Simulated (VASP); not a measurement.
# RbCl: NMR shieldings, part 2 of 2

What are the shielding tensors of RbCl? The cell is of the CsCl type, one of the forms listed for this formula. The start is a cell from a database of measured crystal structures.

VASP 6.6.1, plane waves and PAW; the level of theory is named at each step.

So far. Step 2 (Ground state): The cell has a gap of 5.37 eV on this mesh. Spin-orbit coupling is left out, which can shift or reorder these edges.

### Step 3. Shielding tensors

This step: chemical shifts by linear response (GIPAW), LDA; plane waves and PAW (Rb_sv, Cl) (VASP 6.6.1).

LCHIMAG computes the induced currents by linear response. It needs tightly converged orbitals and a cutoff well above the default; LEFG adds the field gradients at no cost.

Input file INCAR:

```
SYSTEM = RbCl
PREC = Accurate
ENCUT = 370
EDIFF = 1E-09
NELM = 100
ISMEAR = 0
SIGMA = 0.01
LREAL = .FALSE.
ALGO = Normal
GGA = CA
NBANDS = 14
LWAVE = .FALSE.
LCHARG = .FALSE.
KPAR = 4
LCHIMAG = .TRUE.
LEFG = .TRUE.
DQ = 0.001
ICHIBARE = 1
LNMR_SYM_RED = .TRUE.
```

Input file POSCAR:

```
RbCl
1.0
    3.7400000000      0.0000000000      0.0000000000
    0.0000000000      3.7400000000      0.0000000000
    0.0000000000      0.0000000000      3.7400000000
Rb Cl
1 1
Direct
    0.0000000000      0.0000000000      0.0000000000
    0.5000000000      0.5000000000      0.5000000000
```

Input file KPOINTS:

```
Automatic mesh
0
Gamma
6 6 6
0 0 0
```

Potentials, in the order of the species: Rb_sv and Cl (LDA family, release 64).

Launch:

```
> mpirun -np 4 vasp_std
```

Log:

```text
[banner, memory and clock lines left out]
running    4 mpi-ranks, on    1 nodes
 distrk:  each k-point on    1 cores,    4 groups
 distr:  one band on    1 cores,    1 groups

 POSCAR found type information on POSCAR RbCl
 POSCAR found :  2 types and       2 ions
 LDA part: xc-table for (Slater(with rela. corr.)+CA(PZ))
 , standard interpolation
 POSCAR, INCAR and KPOINTS ok, starting setup
 FFT: planning ... GRIDC
 FFT: planning ... GRID_SOFT
 FFT: planning ... GRID
 WAVECAR not read
 entering main loop
       N       E                     dE             d eps       ncg     rms          rms(c)
DAV:   1     0.645163058058E+02    0.64516E+02   -0.59820E+03   560   0.783E+02
DAV:   2    -0.394360578174E+01   -0.68460E+02   -0.64032E+02   814   0.166E+02
DAV:   3    -0.750653236341E+01   -0.35629E+01   -0.35456E+01   770   0.366E+01
DAV:   4    -0.757444474962E+01   -0.67912E-01   -0.67901E-01   750   0.547E+00
DAV:   5    -0.757556872581E+01   -0.11240E-02   -0.11240E-02   786   0.496E-01    0.389E+00
DAV:   6    -0.730003903927E+01    0.27553E+00   -0.29463E-01   656   0.357E+00    0.301E+00
DAV:   7    -0.726114391090E+01    0.38895E-01   -0.79021E-02   686   0.194E+00    0.155E+00
DAV:   8    -0.725708320548E+01    0.40607E-02   -0.12911E-02   738   0.690E-01    0.138E-01
DAV:   9    -0.725687060492E+01    0.21260E-03   -0.49771E-04   688   0.149E-01    0.830E-02
DAV:  10    -0.725687680631E+01   -0.62014E-05   -0.11074E-04   682   0.720E-02    0.149E-02
DAV:  11    -0.725687767201E+01   -0.86571E-06   -0.28805E-06   712   0.113E-02    0.726E-03
DAV:  12    -0.725687762322E+01    0.48797E-07   -0.11543E-06   678   0.808E-03    0.894E-04
DAV:  13    -0.725687762587E+01   -0.26496E-08   -0.12160E-07   692   0.256E-03    0.533E-04
DAV:  14    -0.725687762662E+01   -0.75033E-09   -0.35700E-09   642   0.480E-04
ion   1
     0.0000000     0.0000000     0.0000000    -0.0000000    -0.0000000     0.0000000
     0.0000512     0.0000000     0.0000000    -0.0000000    -0.0000000     0.0000000
     0.0000705     0.0000000     0.0000000    -0.0000000    -0.0000000     0.0000000
     0.0000971     0.0000000     0.0000000    -0.0000000    -0.0000000     0.0000000
     0.0001337     0.0000000     0.0000000    -0.0000000    -0.0000000     0.0000000

     0.0000000     0.0000000     0.0000000    -0.0000000    -0.0000000     0.0000000
     0.0000512     0.0000000     0.0000000    -0.0000000    -0.0000000     0.0000000
     0.0000705     0.0000000     0.0000000    -0.0000000    -0.0000000     0.0000000
     0.0000971     0.0000000     0.0000000    -0.0000000    -0.0000000     0.0000000
     0.0001337     0.0000000     0.0000000    -0.0000000    -0.0000000     0.0000000

ion   2
     0.0000000    -0.0000000    -0.0000000    -0.0000000     0.0000000     0.0000000
     0.0000382    -0.0000000    -0.0000000    -0.0000000     0.0000000     0.0000000
     0.0000526    -0.0000000    -0.0000000    -0.0000000     0.0000000     0.0000000
     0.0000724    -0.0000000    -0.0000000    -0.0000000     0.0000000     0.0000000
     0.0000997    -0.0000000    -0.0000000    -0.0000000     0.0000000     0.0000000

     0.0000000    -0.0000000    -0.0000000    -0.0000000     0.0000000     0.0000000
     0.0000382    -0.0000000    -0.0000000    -0.0000000     0.0000000     0.0000000
     0.0000526    -0.0000000    -0.0000000    -0.0000000     0.0000000     0.0000000
     0.0000724    -0.0000000    -0.0000000    -0.0000000     0.0000000     0.0000000
     0.0000997    -0.0000000    -0.0000000    -0.0000000     0.0000000     0.0000000

   1 F= -.72568776E+01 E0= -.72568776E+01  d E =-.505442E-45
DAV:   1    -0.130911893207E+03   -0.13091E+03    0.00000E+00     0   0.000E+00
DAV:   2    -0.130911893207E+03    0.00000E+00    0.00000E+00     0   0.000E+00
BDIR= 1  IDIR= 2  IQ= -1
DAV:   1    -0.261805360801E+03   -0.26181E+03   -0.76200E-03   668   0.672E-01
DAV:   2    -0.261805480565E+03   -0.11976E-03   -0.11976E-03   682   0.203E-01
DAV:   3    -0.261805483489E+03   -0.29238E-05   -0.29238E-05   856   0.239E-02
DAV:   4    -0.261805483498E+03   -0.91565E-08   -0.91532E-08   694   0.147E-03
DAV:   5    -0.261805483498E+03   -0.41155E-10   -0.10062E-09   608   0.118E-04
       N       E                     dE             d eps       ncg     rms
RMM:   1    -0.608561642570E+02   -0.60856E+02   -0.11134E+02  1021   0.456E+01
RMM:   2    -0.623773850826E+02   -0.15212E+01   -0.49498E+00  1122   0.661E+00
RMM:   3    -0.624381104178E+02   -0.60725E-01   -0.13817E-01  1109   0.897E-01
RMM:   4    -0.624408338303E+02   -0.27234E-02   -0.63388E-03  1127   0.166E-01
RMM:   5    -0.624409646631E+02   -0.13083E-03   -0.27147E-04  1157   0.339E-02
RMM:   6    -0.624409684295E+02   -0.37664E-05   -0.13951E-05  1136   0.593E-03
RMM:   7    -0.624409686266E+02   -0.19701E-06   -0.32255E-07  1020   0.107E-03
RMM:   8    -0.624409686383E+02   -0.11726E-07   -0.45855E-08   775   0.220E-04
RMM:   9    -0.624409686388E+02   -0.51698E-09   -0.73967E-10   632   0.688E-05
BDIR= 1  IDIR= 2  IQ=  0
DAV:   1    -0.261823835238E+03   -0.26182E+03   -0.46630E-10   364   0.166E-04
DAV:   2    -0.261823835239E+03   -0.32571E-10   -0.60911E-11   280   0.574E-05
       N       E                     dE             d eps       ncg     rms
RMM:   1    -0.608867112547E+02   -0.60887E+02   -0.11151E+02  1021   0.456E+01
RMM:   2    -0.624102569362E+02   -0.15235E+01   -0.49488E+00  1121   0.662E+00
RMM:   3    -0.624707919983E+02   -0.60535E-01   -0.13749E-01  1095   0.896E-01
RMM:   4    -0.624734935770E+02   -0.27016E-02   -0.63032E-03  1111   0.165E-01
RMM:   5    -0.624736229050E+02   -0.12933E-03   -0.26843E-04  1104   0.335E-02
RMM:   6    -0.624736266417E+02   -0.37367E-05   -0.13798E-05  1079   0.589E-03
RMM:   7    -0.624736268361E+02   -0.19443E-06   -0.32369E-07   939   0.107E-03
RMM:   8    -0.624736268476E+02   -0.11454E-07   -0.44608E-08   703   0.219E-04
RMM:   9    -0.624736268481E+02   -0.51032E-09   -0.73840E-10   572   0.691E-05
BDIR= 1  IDIR= 2  IQ=  1
DAV:   1    -0.261841994077E+03   -0.26184E+03   -0.76183E-03   662   0.672E-01
DAV:   2    -0.261842114662E+03   -0.12058E-03   -0.12058E-03   688   0.203E-01
DAV:   3    -0.261842117639E+03   -0.29770E-05   -0.29769E-05   850   0.241E-02
DAV:   4    -0.261842117648E+03   -0.91974E-08   -0.92570E-08   700   0.147E-03
DAV:   5    -0.261842117648E+03   -0.12892E-09   -0.10030E-09   616   0.118E-04
       N       E                     dE             d eps       ncg     rms
RMM:   1    -0.609165948833E+02   -0.60917E+02   -0.11168E+02  1020   0.456E+01
RMM:   2    -0.624424465511E+02   -0.15259E+01   -0.49477E+00  1119   0.662E+00
RMM:   3    -0.625027912221E+02   -0.60345E-01   -0.13680E-01  1109   0.895E-01
[...]
RMM:   9    -0.505106137475E+02   -0.20539E-09   -0.44113E-10   731   0.557E-05
       N       E                     dE             d eps       ncg     rms
RLQ:   1    -0.722091840509E-01   -0.72209E-01   -0.10593E-01   905   0.240E+00
RLQ:   2    -0.738217472710E-01   -0.16126E-02   -0.38728E-03  1093   0.237E-01
RLQ:   3    -0.738696978103E-01   -0.47951E-04   -0.11135E-04  1069   0.367E-02
RLQ:   4    -0.738722340728E-01   -0.25363E-05   -0.71928E-06  1062   0.740E-03
RLQ:   5    -0.738723322160E-01   -0.98143E-07   -0.11780E-07   967   0.114E-03
RLQ:   6    -0.738723346396E-01   -0.24236E-08   -0.10050E-08   809   0.227E-04
RLQ:   7    -0.738723347452E-01   -0.10559E-09   -0.12396E-10   586   0.508E-05
BDIR= 3  IDIR= 1  IQ= -1
DAV:   1    -0.261806385449E+03   -0.26181E+03   -0.87141E-03   674   0.667E-01
DAV:   2    -0.261806516830E+03   -0.13138E-03   -0.13138E-03   732   0.197E-01
DAV:   3    -0.261806519829E+03   -0.29990E-05   -0.29990E-05   794   0.232E-02
DAV:   4    -0.261806519845E+03   -0.15449E-07   -0.15429E-07   750   0.186E-03
DAV:   5    -0.261806519845E+03   -0.20191E-09   -0.18187E-09   624   0.145E-04
       N       E                     dE             d eps       ncg     rms
RMM:   1    -0.536814485544E+02   -0.53681E+02   -0.84606E+01  1061   0.447E+01
RMM:   2    -0.551222614577E+02   -0.14408E+01   -0.55667E+00  1182   0.691E+00
RMM:   3    -0.551710100791E+02   -0.48749E-01   -0.96374E-02  1154   0.962E-01
RMM:   4    -0.551732297573E+02   -0.22197E-02   -0.61712E-03  1204   0.191E-01
RMM:   5    -0.551733246864E+02   -0.94929E-04   -0.13244E-04  1208   0.363E-02
RMM:   6    -0.551733286681E+02   -0.39817E-05   -0.16762E-05  1211   0.755E-03
RMM:   7    -0.551733288599E+02   -0.19181E-06   -0.28089E-07  1131   0.125E-03
RMM:   8    -0.551733288665E+02   -0.66186E-08   -0.20486E-08   896   0.229E-04
RMM:   9    -0.551733288669E+02   -0.36593E-09   -0.72782E-10   721   0.678E-05
BDIR= 3  IDIR= 1  IQ=  0
DAV:   1    -0.261823835238E+03   -0.26182E+03   -0.46629E-10   364   0.166E-04
DAV:   2    -0.261823835239E+03   -0.63324E-10   -0.58929E-11   280   0.574E-05
       N       E                     dE             d eps       ncg     rms
RMM:   1    -0.536782341422E+02   -0.53678E+02   -0.84595E+01  1061   0.447E+01
RMM:   2    -0.551161379450E+02   -0.14379E+01   -0.55487E+00  1182   0.691E+00
RMM:   3    -0.551645334862E+02   -0.48396E-01   -0.95355E-02  1134   0.959E-01
RMM:   4    -0.551667246782E+02   -0.21912E-02   -0.60947E-03  1173   0.190E-01
RMM:   5    -0.551668175624E+02   -0.92884E-04   -0.12880E-04  1155   0.355E-02
RMM:   6    -0.551668214038E+02   -0.38415E-05   -0.16146E-05  1148   0.724E-03
RMM:   7    -0.551668215798E+02   -0.17592E-06   -0.22983E-07  1057   0.116E-03
RMM:   8    -0.551668215857E+02   -0.59414E-08   -0.19147E-08   844   0.225E-04
RMM:   9    -0.551668215860E+02   -0.34520E-09   -0.67908E-10   679   0.678E-05
BDIR= 3  IDIR= 1  IQ=  1
DAV:   1    -0.261840581515E+03   -0.26184E+03   -0.87143E-03   668   0.667E-01
DAV:   2    -0.261840713747E+03   -0.13223E-03   -0.13223E-03   744   0.197E-01
DAV:   3    -0.261840716807E+03   -0.30599E-05   -0.30599E-05   788   0.233E-02
DAV:   4    -0.261840716823E+03   -0.15563E-07   -0.15541E-07   756   0.186E-03
DAV:   5    -0.261840716823E+03   -0.18292E-09   -0.18097E-09   626   0.145E-04
       N       E                     dE             d eps       ncg     rms
RMM:   1    -0.536744440536E+02   -0.53674E+02   -0.84583E+01  1059   0.447E+01
RMM:   2    -0.551093901803E+02   -0.14349E+01   -0.55305E+00  1183   0.690E+00
RMM:   3    -0.551573883079E+02   -0.47998E-01   -0.93857E-02  1153   0.957E-01
RMM:   4    -0.551595999365E+02   -0.22116E-02   -0.61943E-03  1207   0.191E-01
RMM:   5    -0.551596945251E+02   -0.94589E-04   -0.12721E-04  1204   0.361E-02
RMM:   6    -0.551596984694E+02   -0.39443E-05   -0.16751E-05  1211   0.757E-03
RMM:   7    -0.551596986559E+02   -0.18642E-06   -0.26733E-07  1132   0.124E-03
RMM:   8    -0.551596986621E+02   -0.62515E-08   -0.19455E-08   899   0.226E-04
RMM:   9    -0.551596986624E+02   -0.33350E-09   -0.62499E-10   720   0.666E-05
BDIR= 3  IDIR= 2  IQ= -1
DAV:   1    -0.261805360801E+03   -0.26181E+03   -0.76200E-03   668   0.672E-01
DAV:   2    -0.261805480565E+03   -0.11976E-03   -0.11976E-03   682   0.203E-01
DAV:   3    -0.261805483489E+03   -0.29239E-05   -0.29238E-05   856   0.239E-02
DAV:   4    -0.261805483498E+03   -0.91550E-08   -0.91532E-08   694   0.147E-03
DAV:   5    -0.261805483498E+03   -0.59003E-10   -0.10056E-09   608   0.118E-04
       N       E                     dE             d eps       ncg     rms
RMM:   1    -0.491398244464E+02   -0.49140E+02   -0.72563E+01  1026   0.442E+01
RMM:   2    -0.504577214118E+02   -0.13179E+01   -0.52297E+00  1176   0.656E+00
RMM:   3    -0.505017927004E+02   -0.44071E-01   -0.85551E-02  1162   0.974E-01
RMM:   4    -0.505038550380E+02   -0.20623E-02   -0.53714E-03  1222   0.188E-01
RMM:   5    -0.505039306475E+02   -0.75610E-04   -0.92422E-05  1216   0.311E-02
RMM:   6    -0.505039336961E+02   -0.30486E-05   -0.12737E-05  1217   0.670E-03
RMM:   7    -0.505039338297E+02   -0.13354E-06   -0.17114E-07  1151   0.952E-04
RMM:   8    -0.505039338336E+02   -0.39462E-08   -0.12504E-08   891   0.180E-04
RMM:   9    -0.505039338338E+02   -0.20653E-09   -0.44600E-10   736   0.555E-05
BDIR= 3  IDIR= 2  IQ=  0
DAV:   1    -0.261823835238E+03   -0.26182E+03   -0.46564E-10   364   0.166E-04
DAV:   2    -0.261823835238E+03   -0.77705E-10   -0.59181E-11   280   0.574E-05
       N       E                     dE             d eps       ncg     rms
RMM:   1    -0.491532554373E+02   -0.49153E+02   -0.72652E+01  1026   0.442E+01
RMM:   2    -0.504755877213E+02   -0.13223E+01   -0.52467E+00  1174   0.657E+00
RMM:   3    -0.505195726290E+02   -0.43985E-01   -0.85202E-02  1141   0.972E-01
RMM:   4    -0.505216229562E+02   -0.20503E-02   -0.53466E-03  1185   0.187E-01
RMM:   5    -0.505216976818E+02   -0.74726E-04   -0.89166E-05  1144   0.304E-02
RMM:   6    -0.505217006306E+02   -0.29488E-05   -0.12376E-05  1144   0.653E-03
RMM:   7    -0.505217007587E+02   -0.12805E-06   -0.16710E-07  1045   0.946E-04
RMM:   8    -0.505217007626E+02   -0.38791E-08   -0.12204E-08   831   0.178E-04
RMM:   9    -0.505217007628E+02   -0.20345E-09   -0.44447E-10   678   0.566E-05
BDIR= 3  IDIR= 2  IQ=  1
DAV:   1    -0.261841994077E+03   -0.26184E+03   -0.76183E-03   662   0.672E-01
DAV:   2    -0.261842114662E+03   -0.12058E-03   -0.12058E-03   688   0.203E-01
DAV:   3    -0.261842117639E+03   -0.29769E-05   -0.29769E-05   850   0.241E-02
DAV:   4    -0.261842117648E+03   -0.92882E-08   -0.92570E-08   700   0.147E-03
DAV:   5    -0.261842117648E+03   -0.79012E-10   -0.10047E-09   616   0.118E-04
       N       E                     dE             d eps       ncg     rms
RMM:   1    -0.491661876978E+02   -0.49166E+02   -0.72741E+01  1025   0.442E+01
RMM:   2    -0.504929072677E+02   -0.13267E+01   -0.52633E+00  1174   0.657E+00
RMM:   3    -0.505368096103E+02   -0.43902E-01   -0.84868E-02  1162   0.972E-01
RMM:   4    -0.505388499920E+02   -0.20404E-02   -0.53296E-03  1220   0.187E-01
RMM:   5    -0.505389247552E+02   -0.74763E-04   -0.90492E-05  1211   0.309E-02
RMM:   6    -0.505389277612E+02   -0.30060E-05   -0.12572E-05  1218   0.670E-03
RMM:   7    -0.505389278911E+02   -0.12990E-06   -0.16760E-07  1151   0.954E-04
RMM:   8    -0.505389278949E+02   -0.38180E-08   -0.12173E-08   898   0.179E-04
RMM:   9    -0.505389278951E+02   -0.20249E-09   -0.42749E-10   741   0.560E-05
       N       E                     dE             d eps       ncg     rms
RLQ:   1    -0.717189420859E-01   -0.71719E-01   -0.97424E-02   881   0.225E+00
RLQ:   2    -0.734503007070E-01   -0.17314E-02   -0.45799E-03  1059   0.246E-01
RLQ:   3    -0.735051722339E-01   -0.54872E-04   -0.11975E-04  1043   0.369E-02
RLQ:   4    -0.735075085172E-01   -0.23363E-05   -0.59727E-06  1004   0.684E-03
RLQ:   5    -0.735076089257E-01   -0.10041E-06   -0.19128E-07   928   0.117E-03
RLQ:   6    -0.735076120379E-01   -0.31122E-08   -0.94187E-09   815   0.223E-04
RLQ:   7    -0.735076121432E-01   -0.10531E-09   -0.13913E-10   591   0.512E-05
```

Wall time 63 s (4 MPI ranks of AMD EPYC 7R43, shared host); peak memory 0.55 GiB.

OUTCAR, selected parts (step 3):

```text
The static configuration has the point symmetry O_h .

 Found     20 irreducible k-points:

   k-points           NKPTS =     20   k-points in BZ     NKDIM =     20   number of bands    NBANDS=     14

   ENCUT  =  370.0 eV  27.19 Ry    5.21 a.u.   5.87  5.87  5.87*2*pi/ulx,y,z

   NELECT =      16.0000    total number of electrons

  Total        0.3802101      0.3802101      0.3802101     -0.0000000     -0.0000000     -0.0000000
  in kB       11.6444618     11.6444618     11.6444618     -0.0000000     -0.0000000     -0.0000000
  external PRESSURE =      11.6444618 kB  Pullay stress =       0.0000000 kB

  energy-cutoff  :      370.00
  volume of cell :       52.31
      direct lattice vectors                 reciprocal lattice vectors
     3.740000000  0.000000000  0.000000000     0.267379679  0.000000000  0.000000000
     0.000000000  3.740000000  0.000000000     0.000000000  0.267379679  0.000000000
     0.000000000  0.000000000  3.740000000     0.000000000  0.000000000  0.267379679

 Electric field gradients after diagonalization (V/A^2)
 (convention: |V_zz| > |V_xx| > |V_yy|)
----------------------------------------------------------------------
 ion       V_xx      V_yy      V_zz     asymmetry (V_yy - V_xx)/ V_zz
----------------------------------------------------------------------
   1       0.000     0.000    -0.000       0.139
   2       0.000     0.000     0.000      -0.522
----------------------------------------------------------------------

  ORBITAL MAGNETIC SUSCEPTIBILITY, excluding core contribution
 -------------------------------------------------------------
  Approximate magnetic susceptibility, pGv (10^-6 cm^3/mole)
     1        -41.896432         -0.000000          0.000000
     2          0.000000        -41.896432         -0.000000
     3          0.000000         -0.000000        -41.896432
 -------------------------------------------------------------
  Approximate magnetic susceptibility, vGv (10^-6 cm^3/mole)
     1        -35.580333          0.000000         -0.000000
     2         -0.000000        -35.580333          0.000000
     3          0.000000          0.000000        -35.580333

  CSA tensor (J. Mason, Solid State Nucl. Magn. Reson. 2, 285 (1993))
  for chemical shielding  (including the isotropic core contribution)

  BDIR labels direction of applied magnetic field (i.e. B0)
  For BDIR==1, B0 along x-axis, etc.
  Induced field listed along cartesian directions for each BDIR
 ------------------------------------------------------------------------------------------
                 EXCLUDING G=0 CONTRIBUTION              INCLUDING G=0 CONTRIBUTION
 ------------------------------------------------------------------------------------------
  ion  BDIR            X           Y           Z                X           Y           Z
          (   iso_shield        span        skew ) (   iso_shield        span        skew )
 ------------------------------------------------------------------------------------------
    1     1    2920.2640     -0.0000      0.0000        2933.0603     -0.0000      0.0000
          2       0.0000   2920.2640      0.0000           0.0000   2933.0603      0.0000
          3      -0.0000     -0.0000   2920.2640          -0.0000     -0.0000   2933.0603
          (    2920.2640      0.0000      0.0000 ) (    2933.0603      0.0000      0.0000 )

    2     1     738.6729      0.0000     -0.0000         751.4692      0.0000     -0.0000
          2       0.0000    738.6729     -0.0000           0.0000    751.4692     -0.0000
          3       0.0000      0.0000    738.6729           0.0000      0.0000    751.4692
          (     738.6729      0.0000      0.0000 ) (     751.4692      0.0000      0.0000 )
 ------------------------------------------------------------------------------------------

[... 5 parts as in an earlier step ...]

[... 2 further parts left out ...]
```

Numbers from this step:

```yaml
free_energy_toten: -7.257 eV
fermi_energy: -0.088 eV
pressure: 1.164 GPa
gap_on_the_k_mesh: 5.316 eV
least_direct_gap_on_the_k_mesh: 5.377 eV
```

Valence and core; the G = 0 term is that of a spherical sample. NMR shielding, by row:

| atom | isotropic shielding (ppm) | span (ppm) | skew | isotropic shielding without the G = 0 term (ppm) |
| --- | --- | --- | --- | --- |
| Rb1 | 2933 | 0 | - | 2920 |
| Cl2 | 751.5 | 0 | - | 738.7 |

Electric field gradients, by row:

| atom | Vxx (V/Å²) | Vyy (V/Å²) | Vzz (V/Å²) | asymmetry |
| --- | --- | --- | --- | --- |
| Rb1 | 0 | 0 | 0 | - |
| Cl2 | 0 | 0 | 0 | - |

### Step 4. Outcome

| Property | Result |
| --- | --- |
| Rb, isotropic shielding | 2933.1 ppm |
| Cl, isotropic shielding | 751.5 ppm |

In words: At LDA the isotropic shieldings are Rb 2933.1 ppm; Cl 751.5 ppm. In the first run all tensors are isotropic to 0.5 ppm, as the cubic site symmetry asks. In the undistorted cell the field gradients vanish by symmetry; what its table shows is numerical noise. Shifts were not obtained, since a shift is the shielding of a reference compound, computed alike, less these values. The G = 0 term is the part set by the sample's shape, taken here for a sphere. Spin-orbit effects on the shifts of and near heavy atoms are left out. No finer mesh was run. The cell is of the CsCl type, one of the forms listed for this formula.

[Lines on the potential files, build, host, timing and source positions are cut from VASP's logs without a mark.]

[Logs are printed without paths, hosts, clocks, repeated set-up lines and the standing remarks that a program may print on its own settings, such as how far it seeks lower states.]

[Hosts, paths, dates, database ids (printed as entryN), source tags and the programs' standing remarks are cut or masked in the printed files.]
